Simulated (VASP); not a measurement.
# Si32As (a cell with a defect) in VASP: notebook

Runs on Si32As (a cell with a defect). Level: PBE. Tasks: single point.

All numbers are computed with VASP 6.6.1; they aren't measurements. Logs are shortened: lines on timing, memory, paths and dates and some standing lists are left out, and cuts for length are marked.

### 1 The cell of the first run

The cell holds a defect, 33 atoms: a = 9.474 Å, b = 9.474 Å, c = 9.474 Å, α = 109.47°, β = 109.47°, γ = 109.47°.

### 2 Single point, PBE

INCAR reads:

```
SYSTEM = Si32As
PREC = Accurate
ENCUT = 400
EDIFF = 1E-6
ISMEAR = -1
SIGMA = 0.01
LREAL = Auto
LASPH = .TRUE.
NELM = 120
ALGO = Normal
ISIF = 2
LWAVE = .FALSE.
LCHARG = .FALSE.
GGA = PE
NELECT = 134.0
NBANDS = 88
GGA_COMPAT = .FALSE.
```

KPOINTS reads:

```
Automatic mesh
0
G
  1 1 1
  0 0 0
```

POSCAR reads:

```
Si32As
1.0
   -5.4700139511      5.4700139511      5.4700139511
    5.4700139511     -5.4700139511      5.4700139511
    5.4700139511      5.4700139511     -5.4700139511
Si As
32 1
Direct
   -0.0226083578     -0.0166690948      0.2323353196
   -0.0013598129      0.2531202268      0.0014994704
   -0.0104088964      0.5030892512      0.7499323757
    0.0007516724      0.7528763643      0.4971003443
    0.2639398856      0.0093361179      0.0107485327
    0.2443586566      0.2479083542      0.7472816012
    0.2273093695      0.4894678556      0.4941298977
    0.2464501970      0.7484285294      0.2472956686
    0.4985246197     -0.0107832583      0.7552361965
    0.4723402290      0.2168646379      0.5004769284
    0.5046637752      0.5121341564      0.2250651098
    0.4889218160      0.7427508222     -0.0097019521
    0.7491311317      0.0107077418      0.4961110783
    0.7480419737      0.2564080186      0.2496990252
    0.7455592465      0.4920422771     -0.0165090621
    0.7845391850      0.7874324862      0.7613824820
   -0.0046906122      0.0000412429      0.4938993304
   -0.0113422655      0.2409505011      0.2433103847
   -0.0010200900      0.4999714954     -0.0018387121
    0.0214663891      0.7669696098      0.7593331912
    0.2316043344     -0.0118589350      0.2409843325
    0.2476339908      0.2505471527     -0.0002099402
    0.2330355488      0.4943597272      0.7454918579
    0.2492965667      0.7475478495      0.4982056086
    0.5062097415      0.0002262785      0.0074447026
    0.4909640025      0.2309184108      0.7539632313
    0.4697495175      0.4743785811      0.6252790791
    0.4991226200      0.7610810033      0.2466696212
    0.7517917068      0.0141462543      0.7474158384
    0.7356083371      0.2590387258      0.4975292375
    0.7546760651      0.5051908845      0.2376113583
    0.7231070373      0.7265484897     -0.0361563246
    0.6434723475      0.5344888762      0.4916730103
```

Potentials or basis: VASP PAW PBE potentials, release 64 (Si, As).

Command:

```sh
$ cat potpaw_PBE.64/Si/POTCAR potpaw_PBE.64/As/POTCAR > POTCAR
$ mpirun -np 1 vasp_gam > vasp.out
```

OUTCAR:

```text
SYSTEM = Si32As
   PREC = Accurate
   ENCUT = 400
   EDIFF = 1E-6
   ISMEAR = -1
   LREAL = Auto
   LASPH = .TRUE.
   NELM = 120
   ISIF = 2
   GGA = PE
   NELECT = 134.0

 ion  position               nearest neighbor table
   1  0.977  0.983  0.232-  21 2.37  18 2.37  17 2.37  32 2.46
   2  0.999  0.253  0.001-  29 2.34  19 2.35  18 2.36  22 2.37
   3  0.990  0.503  0.750-  19 2.33  23 2.35  30 2.37  20 2.38
   4  0.001  0.753  0.497-  24 2.37  17 2.37  20 2.38  31 2.38
   5  0.264  0.009  0.011-  20 2.33  25 2.34  21 2.36  22 2.37
   6  0.244  0.248  0.747-  17 2.37  22 2.37  26 2.38  23 2.38
   7  0.227  0.489  0.494-  27 2.30  18 2.33  23 2.35  24 2.37
   8  0.246  0.748  0.247-  21 2.34  19 2.35  28 2.36  24 2.37
   9  0.499  0.989  0.755-  26 2.32  25 2.33  29 2.36  24 2.37
  10  0.472  0.217  0.500-  26 2.30  21 2.31  27 2.34  30 2.40  33 2.95
  11  0.505  0.512  0.225-  28 2.32  33 2.32  31 2.36  22 2.37
  12  0.489  0.743  0.990-  25 2.34  28 2.34  32 2.36  23 2.37
  13  0.749  0.011  0.496-  29 2.36  28 2.37  17 2.37  30 2.39
  14  0.748  0.256  0.250-  25 2.34  18 2.35  31 2.38  30 2.38
  15  0.746  0.492  0.983-  19 2.33  31 2.34  32 2.36  26 2.37
  16  0.785  0.787  0.761-  29 2.31  20 2.32  33 2.36  32 2.37  27 2.89
  17  0.995  0.000  0.494-   4 2.37   6 2.37   1 2.37  13 2.37
  18  0.989  0.241  0.243-   7 2.33  14 2.35   2 2.36   1 2.37
  19  0.999  0.500  0.998-  15 2.33   3 2.33   2 2.35   8 2.35
  20  0.021  0.767  0.759-  16 2.32   5 2.33   4 2.38   3 2.38  33 3.01
  21  0.232  0.988  0.241-  10 2.31   8 2.34   5 2.36   1 2.37
  22  0.248  0.251  1.000-  11 2.37   2 2.37   6 2.37   5 2.37
  23  0.233  0.494  0.745-   7 2.35   3 2.35  12 2.37   6 2.38  27 2.86
  24  0.249  0.748  0.498-   9 2.37   4 2.37   7 2.37   8 2.37
  25  0.506  0.000  0.007-   9 2.33   5 2.34  12 2.34  14 2.34
  26  0.491  0.231  0.754-  10 2.30   9 2.32  15 2.37   6 2.38  27 2.98
  27  0.470  0.474  0.625-   7 2.30  10 2.34  33 2.42  32 2.77  23 2.86  16 2.89  26 2.98
  28  0.499  0.761  0.247-  11 2.32  12 2.34   8 2.36  13 2.37
  29  0.752  0.014  0.747-  16 2.31   2 2.34   9 2.36  13 2.36
  30  0.736  0.259  0.498-   3 2.37  14 2.38  13 2.39  10 2.40  33 3.03
  31  0.755  0.505  0.238-  15 2.34  11 2.36  14 2.38   4 2.38  33 2.90
  32  0.723  0.727  0.964-  15 2.36  12 2.36  16 2.37   1 2.46  27 2.77
  33  0.643  0.534  0.492-  11 2.32  16 2.36  27 2.42  31 2.90  10 2.95  20 3.01  30 3.03

  LATTYP: Found a body centered cubic cell.
 ALAT       =    10.9400279022

  Lattice vectors:

 A1 = (  -5.4700139511,   5.4700139511,   5.4700139511)
 A2 = (   5.4700139511,  -5.4700139511,   5.4700139511)
 A3 = (   5.4700139511,   5.4700139511,  -5.4700139511)

Analysis of symmetry for initial positions (statically):
=====================================================================
 Subroutine PRICEL returns:
 Original cell was already a primitive cell.

 Routine SETGRP: Setting up the symmetry group for a
 body centered cubic supercell.

 Subroutine GETGRP returns: Found  1 space group operations
 (whereof  1 operations were pure point group operations)
 out of a pool of 48 trial point group operations.

The static configuration has the point symmetry C_1 .

Analysis of symmetry for dynamics (positions and initial velocities):
=====================================================================
 Subroutine PRICEL returns:
 Original cell was already a primitive cell.

 Routine SETGRP: Setting up the symmetry group for a
 body centered cubic supercell.

 Subroutine GETGRP returns: Found  1 space group operations
 (whereof  1 operations were pure point group operations)
 out of a pool of 48 trial point group operations.

The dynamic configuration has the point symmetry C_1 .

 Subroutine INISYM returns: Found  1 space group operations
 (whereof  1 operations are pure point group operations),
 and found     1 'primitive' translations

----------------------------------------------------------------------------------------

                                     Primitive cell

  volume of cell :     654.6743

  direct lattice vectors                    reciprocal lattice vectors
    -5.470013951  5.470013951  5.470013951     0.000000000  0.091407445  0.091407445
     5.470013951 -5.470013951  5.470013951     0.091407445  0.000000000  0.091407445
     5.470013951  5.470013951 -5.470013951     0.091407445  0.091407445  0.000000000

  length of vectors
     9.474342081  9.474342081  9.474342081     0.129269649  0.129269649  0.129269649

  position of ions in fractional coordinates (direct lattice)
     0.977391642  0.983330905  0.232335320
     0.998640187  0.253120227  0.001499470
     0.989591104  0.503089251  0.749932376
     0.000751672  0.752876364  0.497100344
     0.263939886  0.009336118  0.010748533
     0.244358657  0.247908354  0.747281601
[... 25 lines left out ...]
     0.723107037  0.726548490  0.963843675
     0.643472348  0.534488876  0.491673010

  ion indices of the primitive-cell ions
   primitive index   ion index
                 1           1
                 2           2
                 3           3
                 4           4
                 5           5
                 6           6
[... 25 lines left out ...]
                32          32
                33          33

----------------------------------------------------------------------------------------

 KPOINTS: Automatic mesh

Automatic generation of k-mesh.
 Grid dimensions read from file:
 generate k-points for:    1    1    1

 Generating k-lattice:

  Cartesian coordinates                     Fractional coordinates (reciprocal lattice)
     0.000000000  0.091407445  0.091407445     1.000000000  0.000000000  0.000000000
     0.091407445  0.000000000  0.091407445     0.000000000  1.000000000  0.000000000
     0.091407445  0.091407445  0.000000000     0.000000000  0.000000000  1.000000000

  Length of vectors
     0.129269649  0.129269649  0.129269649

  Shift w.r.t. Gamma in fractional coordinates (k-lattice)
     0.000000000  0.000000000  0.000000000

 Subroutine IBZKPT returns following result:
 ===========================================

 Found      1 irreducible k-points:

 Following reciprocal coordinates:
            Coordinates               Weight
  0.000000  0.000000  0.000000      1.000000
   k-points           NKPTS =      1   k-points in BZ     NKDIM =      1   number of bands    NBANDS=     88
   number of dos      NEDOS =    301   number of ions     NIONS =     33
   total plane-waves  NPLWV = 262144
   dimension x,y,z NGX =    64 NGY =   64 NGZ =   64
   dimension x,y,z NGXF=   128 NGYF=  128 NGZF=  128
   ions per type =              32   1
   NGX,Y,Z   is equivalent  to a cutoff of  11.23, 11.23, 11.23 a.u.
   NGXF,Y,Z  is equivalent  to a cutoff of  22.46, 22.46, 22.46 a.u.
 SYSTEM =  Si32As
   PREC   = accura    normal or accurate (medium, high low for compatibility)
   ISTART =      0    job   : 0-new  1-cont  2-samecut
   ICHARG =      2    charge: 1-file 2-atom 10-const
   ISPIN  =      1    spin polarized calculation?
   LNONCOLLINEAR =      F non collinear calculations
   LSORBIT =      F    spin-orbit coupling
   LASPH  =      T    aspherical Exc in radial PAW
   ENCUT  =  400.0 eV  29.40 Ry    5.42 a.u.  15.45 15.45 15.45*2*pi/ulx,y,z
   NELM   =    120;   NELMIN=  2; NELMDL= -5     # of ELM steps
   EDIFF  = 0.1E-05   stopping-criterion for ELM
   LREAL  =      T    real-space projection
   EDIFFG = 0.1E-04   stopping-criterion for IOM
   NSW    =      0    number of steps for IOM
   IBRION =     -1    ionic relax: 0-MD 1-quasi-New 2-CG
   NFREE  =      0    steps in history (QN), initial steepest desc. (CG)
   ISIF   =      2    stress and relaxation
   ISYM   =      2    0-nonsym 1-usesym 2-fastsym
   POTIM  = 0.5000    time-step for ionic-motion
   TEBEG  =    0.0;   TEEND  =   0.0 temperature during run
   PSTRESS=    0.0 pullay stress
   NELECT =     134.0000    total number of electrons
   NUPDOWN=      -1.0000    fix difference up-down
   EMIN   =  10.00;   EMAX   =-10.00  energy-range for DOS
   EFERMI =   0.00;   METHOD = LEGACY
   ISMEAR =    -1;   SIGMA  =   0.01  broadening in eV -4-tet -1-fermi 0-gaus
   EFERMI_NEDOS =   21; number of points for ismear=-14 and -15
   IALGO  =     38    algorithm
   IMIX   =      4    mixing-type and parameters
     AMIX     =   0.40;   BMIX     =  1.00
     AMIX_MAG =   1.60;   BMIX_MAG =  1.00
  volume/ion in A,a.u.               =      19.84       133.88
  Fermi-wavevector in a.u.,A,eV,Ry     =   0.964794  1.823197 12.664681  0.930828
  Thomas-Fermi vector in A             =   2.094456
   LORBIT       =      0    0 simple, 1 ext, 2 COOP (PROOUT), +10 PAW based schemes
   GGA     = PE    functional components
   LHFCALC =     F    Hartree Fock is set to
   AEXX    =    0.0000 exact exchange contribution
   IVDW    =     0    specifies the selected vdW correction
   LEPSILON=     F    determine dielectric tensor
   LRPA    =     F    only Hartree local field effects (RPA)
 non-spin polarized calculation
  energy-cutoff  :      400.00
  volume of cell :      654.67
 maximum number of plane-waves:      5997
 NGX is ok and might be reduce to    64
   NGX = 31   NGY = 31   NGZ = 31

 number of electron     134.0000000 magnetization

 Free energy of the ion-electron system (eV)
  ---------------------------------------------------
  ext. energy  EPLUGINS =         0.00000000
  ---------------------------------------------------
  free energy    TOTEN  =      -166.15632939 eV

  energy without entropy =     -166.15632930  energy(sigma->0) =     -166.15632935

 E-fermi :   6.0631     XC(G=0):  -9.5084

 val. band max:        5.9045890372   @ k =   0.0000   0.0000   0.0000
 cond. band min:       6.2216378642   @ k =   0.0000   0.0000   0.0000
 fundamental gap:      0.3170488270
 Fermi energy:         6.0631121376

 k-point     1 :       0.0000    0.0000    0.0000
  band No.  band energies     occupation
      1      -6.8688      2.00000
      2      -5.5583      2.00000
      3      -4.6085      2.00000
      4      -4.3436      2.00000
      5      -4.2013      2.00000
      6      -4.1009      2.00000
[... 71 lines left out ...]
     78       8.1569      0.00000
     79       8.1604      0.00000
 [bands above 79 left out]

------------------------ aborting loop because EDIFF is reached ----------------------------------------

  FORCE on cell =-STRESS in cart. coord.  units (eV):
  Direction    XX          YY          ZZ          XY          YZ          ZX
  --------------------------------------------------------------------------------------
  -------------------------------------------------------------------------------------
  Total       16.9920901     14.8233692     23.8668929      0.4449474     -1.2202246     -1.2026172
  in kB       41.5845580     36.2770709     58.4091885      1.0889150     -2.9862424     -2.9431521
  external PRESSURE =      45.4236058 kB  Pullay stress =       0.0000000 kB

 VOLUME and BASIS-vectors are now :
 -----------------------------------------------------------------------------
  energy-cutoff  :      400.00
  volume of cell :      654.67
      direct lattice vectors                 reciprocal lattice vectors
    -5.470013951  5.470013951  5.470013951     0.000000000  0.091407445  0.091407445
     5.470013951 -5.470013951  5.470013951     0.091407445  0.000000000  0.091407445
     5.470013951  5.470013951 -5.470013951     0.091407445  0.091407445  0.000000000

 POSITION                                       TOTAL-FORCE (eV/Angst)
 -----------------------------------------------------------------------------------
      1.30337      1.23839      9.45430         0.141673     -0.100671      0.139928
     -4.06980      4.08621      6.83894         0.055514      0.039300     -0.046021
      1.44097      6.76331      4.06284         0.202279      0.200070      0.031819
      6.83328     -1.39499      1.40321         0.071541     -0.141950     -0.085547
     -1.33389      1.45148      1.43603         0.171164      0.112126      0.044845
      4.10706      4.06822     -1.39493        -0.081265     -0.095756      0.049910
[... 25 lines left out ...]
      5.29106      5.25341      2.65740         0.033682     -0.178865      0.079699
      2.09332      3.28560      3.75401        -0.081963     -0.047974     -0.010142
 -----------------------------------------------------------------------------------
    total drift:                               -0.007490     -0.002075     -0.003224

  FREE ENERGIE OF THE ION-ELECTRON SYSTEM (eV)
  ---------------------------------------------------
  free  energy   TOTEN  =      -166.1563293923 eV

  energy  without entropy=     -166.1563293044  energy(sigma->0) =     -166.15632935
```

It took 69 s on 1 thread of Intel Xeon 8481C, shared host; peak memory 0.51 GiB.

Results:

* Free energy: -166.1563 eV
* Largest force: 0.417 eV/Å

Forces on the atoms (eV/Å):
```
Si   0.142 -0.101  0.140
Si   0.056  0.039 -0.046
Si   0.202  0.200  0.032
Si   0.072 -0.142 -0.086
Si   0.171  0.112  0.045
Si  -0.081 -0.096  0.050
Si  -0.007 -0.215  0.268
Si  -0.082 -0.048 -0.007
Si  -0.129  0.145 -0.068
Si  -0.391 -0.041  0.069
Si   0.039 -0.293 -0.176
Si   0.025 -0.106 -0.147
Si  -0.220  0.017 -0.096
Si  -0.068 -0.067  0.060
Si  -0.214  0.205 -0.055
Si   0.311 -0.063  0.168
Si   0.099  0.315 -0.129
Si   0.074 -0.117  0.125
Si   0.116  0.175  0.024
Si  -0.103 -0.065 -0.077
Si  -0.164  0.100  0.136
Si   0.063 -0.053  0.079
Si   0.162  0.212 -0.254
Si  -0.239 -0.014 -0.084
Si   0.066  0.277  0.051
Si   0.306 -0.058  0.059
Si   0.105 -0.110 -0.079
Si   0.022 -0.050 -0.046
Si  -0.022  0.188 -0.102
Si   0.007 -0.361 -0.135
Si  -0.268  0.241  0.209
Si   0.034 -0.179  0.080
As  -0.082 -0.048 -0.010
```

Caveat: the k points lie up to 0.81 Å⁻¹ apart, too coarse for converged energies, forces and pressures; the cell carries a net charge on a neutralising background, which shifts energy and pressure; the cell is charged against a uniform background, so pressure and absolute levels hang on convention.

### 3 Single point, PBE

INCAR reads:

```
PREC     = Accurate       # precision mode
ENCUT    = 400            # plane-wave cutoff, eV
EDIFF    = 1E-6           # SCF threshold, eV
ISMEAR   = 0              # smearing method
SIGMA    = 0.01           # smearing width, eV
LREAL    = Auto         
LASPH    = T              # aspherical terms in the spheres
NELM     = 120            # most SCF steps
ALGO     = Normal         # electronic algorithm
ISIF     = 2              # what is computed and relaxed
LWAVE    = F              # write WAVECAR
LCHARG   = F              # write CHGCAR
GGA      = PE             # functional
NELECT   = 134.0        
NBANDS   = 88             # bands
GGA_COMPAT= F
```

KPOINTS reads:

```
Automatic mesh
0
Gamma
  1 1 1
  0.25 0.25 0.25
```

Changes to POSCAR since step 2:

```diff
@@ -2,5 +2,5 @@
 1.0
-   -5.4700139511      5.4700139511      5.4700139511
-    5.4700139511     -5.4700139511      5.4700139511
-    5.4700139511      5.4700139511     -5.4700139511
+   -5.4700139500      5.4700139500      5.4700139500
+    5.4700139500     -5.4700139500      5.4700139500
+    5.4700139500      5.4700139500     -5.4700139500
 Si As
```

Potentials or basis: VASP PAW PBE potentials, release 64 (Si, As).

Command:

```sh
$ cat potpaw_PBE.64/Si/POTCAR potpaw_PBE.64/As/POTCAR > POTCAR
$ mpirun -np 1 vasp_std > vasp.out
```

Wall time 85 s (1 thread of Intel Xeon (Emerald Rapids), shared host); peak memory 0.54 GiB.

It converged, with:

* Free energy: -166.9033 eV
* Largest force: 0.042 eV/Å

Forces in eV/Å, atoms in the order of the input:
```
Si   0.002  0.001  0.012
Si  -0.001  0.001 -0.002
Si   0.000  0.000 -0.003
Si   0.000  0.001 -0.005
Si   0.004  0.001 -0.003
Si   0.003  0.004  0.002
Si   0.006  0.004 -0.011
Si  -0.001 -0.005  0.000
Si   0.003  0.000  0.002
Si   0.014 -0.002 -0.010
Si  -0.013 -0.036  0.010
Si  -0.002  0.000 -0.002
Si  -0.002  0.005 -0.003
Si   0.002  0.000  0.001
Si   0.001  0.005  0.004
Si   0.034  0.011  0.022
Si  -0.003  0.002  0.002
Si   0.000  0.000 -0.001
Si  -0.002  0.001 -0.002
Si  -0.001  0.000 -0.001
Si  -0.002  0.006  0.001
Si  -0.001 -0.001  0.003
Si   0.003 -0.009  0.000
Si   0.001  0.004  0.005
Si  -0.001 -0.002  0.001
Si  -0.003 -0.001 -0.002
Si  -0.015  0.002  0.000
Si  -0.001  0.001  0.000
Si   0.001  0.002 -0.001
Si   0.005 -0.005  0.004
Si  -0.003 -0.004  0.002
Si  -0.013 -0.009 -0.015
As  -0.016  0.022 -0.010
```

Levels at points of the mesh, in eV from the Fermi level:
| k point | band 65 | band 66 | band 67 | band 68 | band 69 | band 70 |
| --- | --- | --- | --- | --- | --- | --- |
| (0.25, 0.25, 0.25) | -0.66 | -0.35 | -0.05 | 1.03 | 1.14 | 1.21 |

Caveat: the k points lie up to 0.81 Å⁻¹ apart, too coarse for converged energies, forces and pressures; the cell carries a net charge on a neutralising background, which shifts energy and pressure; the cell is charged against a uniform background, so pressure and absolute levels hang on convention.
